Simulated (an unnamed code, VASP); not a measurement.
# Cross-check of YCBr between VASP and the unnamed code, part 2 of 2

One calculation is typed for both programs; each brings its own data sets and cutoff. How far apart do they land?  Other levels of theory on this material are compared in a session of their own.

VASP 6.6.1 and the unnamed code.

So far: The structure; the unnamed code: single point, PBE; VASP: single point, PBE.

### Step 3. VASP: single point, PBE (continued)

Level of this step: PBE; plane waves and PAW (Br, Y_sv, C) (VASP).

Numbers of over 12 decimals in the logs are rounded to 6 here.

Parts of OUTCAR (step 3):

```text
ion  position               nearest neighbor table
   1  0.481  0.481  0.654-   3 2.88   3 2.88   3 3.05
   2  0.046  0.046  0.346-   4 2.88   4 2.88   4 3.05
   3  0.136  0.136  0.567-   5 2.32   5 2.61   5 2.61   6 2.66   6 2.66   1 2.88   1 2.88   1 3.05
                             4 3.41   4 3.87   4 3.87
   4  0.391  0.391  0.433-   6 2.32   6 2.61   6 2.61   5 2.66   5 2.66   2 2.88   2 2.88   2 3.05
                             3 3.41   3 3.87   3 3.87
   5  0.842  0.842  0.517-   6 1.33   3 2.32   3 2.61   3 2.61   4 2.66   4 2.66
   6  0.685  0.685  0.483-   5 1.33   4 2.32   4 2.61   4 2.61   3 2.66   3 2.66

  LATTYP: Found a base centered orthorhombic cell.
 ALAT       =     3.7887810207
 B/A-ratio  =     1.8441565656
 C/A-ratio  =     5.7188725290

 Subroutine GETGRP returns: Found  4 space group operations
 (whereof  2 operations were pure point group operations)

The static configuration has the point symmetry C_1h.
 The point group associated with its full space group is C_2h.

 Found     21 irreducible k-points:

   k-points           NKPTS =     21   k-points in BZ     NKDIM =     21   number of bands    NBANDS=     28

   dimension x,y,z NGX =    24 NGY =   24 NGZ =  120
   dimension x,y,z NGXF=    48 NGYF=   48 NGZF=  240

   ENCUT  =  480.0 eV  35.28 Ry    5.94 a.u.   7.10  7.10 38.71*2*pi/ulx,y,z

   NELECT =      44.0000    total number of electrons

 k-points in reciprocal lattice and weights: Automatic mesh
   0.00000000  0.00000000  0.00000000       0.016
   0.12500000  0.00000000  0.00000000       0.062
   0.25000000  0.00000000  0.00000000       0.062
   0.37500000  0.00000000  0.00000000       0.062
   0.50000000  0.00000000  0.00000000       0.031
   0.12500000  0.12500000  0.00000000       0.031
   0.25000000  0.12500000  0.00000000       0.062
   0.37500000  0.12500000  0.00000000       0.062
   0.50000000  0.12500000  0.00000000       0.062
[...]
-0.37500000  0.37500000  0.00000000       0.031
   0.50000000  0.50000000  0.00000000       0.016

 dipolmoment           0.000000      0.000000      0.000000 electrons x Angstroem

 average (electrostatic) potential at core
       1 -67.3594       2 -67.3594       3 -41.6947       4 -41.6947       5 -55.5999
       6 -55.5999

 E-fermi :  -0.7565

 k-point     1 :       0.0000    0.0000    0.0000
  band No.  band energies     occupation
    ...
     19      -3.8423      2.00000
     20      -3.8068      2.00000
     21      -3.6023      2.00000
     22      -1.1926      2.00000
     23      -0.9391      2.00000
     24       0.0808      0.00000
     25       1.3177      0.00000
     26       1.9190      0.00000
     27       2.0636      0.00000
     28       2.0826      0.00000

 k-point     2 :       0.1250    0.0000    0.0000
  band No.  band energies     occupation
    ...
     19      -4.0508      2.00000
     20      -3.8994      2.00000
     21      -3.8207      2.00000
     22      -1.4605      2.00000
     23      -0.7958      1.73428
     24       0.3285      0.00000
     25       1.6889      0.00000
     26       1.9281      0.00000
     27       2.1211      0.00000
     28       2.2677      0.00000

 k-point     3 :       0.2500    0.0000    0.0000
  band No.  band energies     occupation
    ...
     18      -4.4925      2.00000
     19      -4.4357      2.00000
     20      -4.1505      2.00000
     21      -3.9661      2.00000
     22      -2.0844      2.00000
     23      -0.2437      0.00000
     24       0.9915      0.00000
     25       1.6355      0.00000
     26       2.1826      0.00000
     27       2.4886      0.00000
    ...

  Total        0.5896256      0.4011843      0.3556065      0.1447429      0.0824626      0.1520741
  in kB        3.2938982      2.2411855      1.9865688      0.8085952      0.4606711      0.8495502
  external PRESSURE =       2.5072175 kB  Pullay stress =       0.0000000 kB

  energy-cutoff  :      480.00
  volume of cell :      286.80
      direct lattice vectors                 reciprocal lattice vectors
     3.974119507  0.000000000  0.000000000     0.251628065 -0.163797698  0.000000000
     2.168076483  3.330626100  0.000000000     0.000000000  0.300243849  0.000000000
     0.000000000  0.000000000 21.667555698     0.000000000  0.000000000  0.046151952

 POSITION                                       TOTAL-FORCE (eV/Angst)
 -----------------------------------------------------------------------------------
      2.95283      1.60118     14.16756        -0.006101     -0.003308      0.077733
      0.28380      0.15389      7.50000         0.006101      0.003308     -0.077733
      0.83619      0.45343     12.28991         0.034017      0.018446     -0.064638
      2.40044      1.30164      9.37765        -0.034017     -0.018446      0.064638
      5.17162      2.80433     11.21262         0.123153      0.066780      0.076088
      4.20720      2.28137     10.45494        -0.123153     -0.066780     -0.076088
 -----------------------------------------------------------------------------------
    total drift:                                0.000063      0.000034      0.000028

  FREE ENERGIE OF THE ION-ELECTRON SYSTEM (eV)
  ---------------------------------------------------
  free  energy   TOTEN  =       -41.2205367668 eV

  energy  without entropy=      -41.2147313245  energy(sigma->0) =      -41.21763405

 vacuum level on the upper side and lower side of the slab         3.721         3.721

 total charge
# of ion       s       p       d       f       tot
--------------------------------------------------
    1        1.609   3.280   0.013   0.000   4.902
    2        1.609   3.280   0.013   0.000   4.902
    3        2.160   6.364   1.033   0.068   9.624
    4        2.160   6.364   1.033   0.068   9.624
    5        0.904   1.591   0.000   0.000   2.495
    6        0.904   1.591   0.000   0.000   2.495
--------------------------------------------------
tot          9.346  22.470   2.093   0.135  34.044

[... 3 further parts left out ...]
```

### Step 4. Differences

Known differences besides the potentials themselves: the cutoff is 420 eV in the unnamed code and 480 eV in VASP (PREC = Normal); VASP leaves aspherical gradient terms in its spheres out (LASPH is not set), the unnamed code keeps them. Total energies have different zeros and are not compared.

Both answers:

```
                                   quantity  unnamed  VASP  difference
 work function, lower of the two faces (eV)    4.47  4.48        0.00
work function, higher of the two faces (eV)    4.47  4.48        0.00
```

Forces (eV/Å; atoms numbered as in POSCAR):

```
atom         unnamed x, y, z            VASP x, y, z
 Br1   -0.007, -0.004, 0.080   -0.006, -0.003, 0.078
 Br2    0.007, 0.004, -0.080    0.006, 0.003, -0.078
  Y3    0.041, 0.022, -0.062    0.034, 0.018, -0.065
  Y4   -0.041, -0.022, 0.062   -0.034, -0.018, 0.065
  C5     0.037, 0.020, 0.010     0.123, 0.067, 0.076
  C6  -0.037, -0.020, -0.010  -0.123, -0.067, -0.076
```

The forces differ by 39 meV/Å r.m.s., which is 61.4 % of the r.m.s. force of 0.06 eV/Å (both taken over all components). VASP's log warns that it found no field-free region in the vacuum, so its work functions are uncertain.

### Step 5. What the set-up changes

Further runs change the set-up of one program: the unnamed code's method, potentials or start, or VASP's data sets, cutoff or form of LDA. The table gives the unnamed code less VASP for each quantity, since a change that brings one quantity closer may part another.

```
                                        run  r.m.s. force difference (meV/Å)  work function, lower of the two faces (eV)  work function, higher of the two faces (eV)
                                   as above                               39                                     -0.0043                                      -0.0042
   unnamed's larger PAW set (cutoff 800 eV)                               42                                     -0.0049                                      -0.0043
norm-conserving potentials (cutoff 1116 eV)                               56                                     -0.0046                                      -0.0044
```

Wall times of the further runs, in the table's order: the unnamed code 16 s and the unnamed code 11 s, on 4 threads of Intel Xeon Platinum 8488C (Sapphire Rapids), shared host.

### Step 6. Summary of results

* r.m.s. force difference (single point, PBE): 39 meV/Å

**Reading.** The r.m.s. force difference is 39 meV/Å (single point, PBE), beyond the 12 meV/Å picked in this series as the mark of a large difference. Single point, PBE, norm-conserving potentials (cutoff 1116 eV): r.m.s. force difference goes from 39 to 56 meV/Å. 12 further runs of this series are not shown here. How closely two codes agree says nothing of how well the functional describes the real material.

[Lines on the potential files, build, host, timing and source positions are cut from VASP's logs without a mark.]

[Logs are printed without paths, hosts, clocks, repeated set-up lines and the standing remarks that a program may print on its own settings, such as how far it seeks lower states.]

[Hosts, paths, dates, database ids (printed as entryN), source tags and the programs' standing remarks are cut or masked in the printed files.]
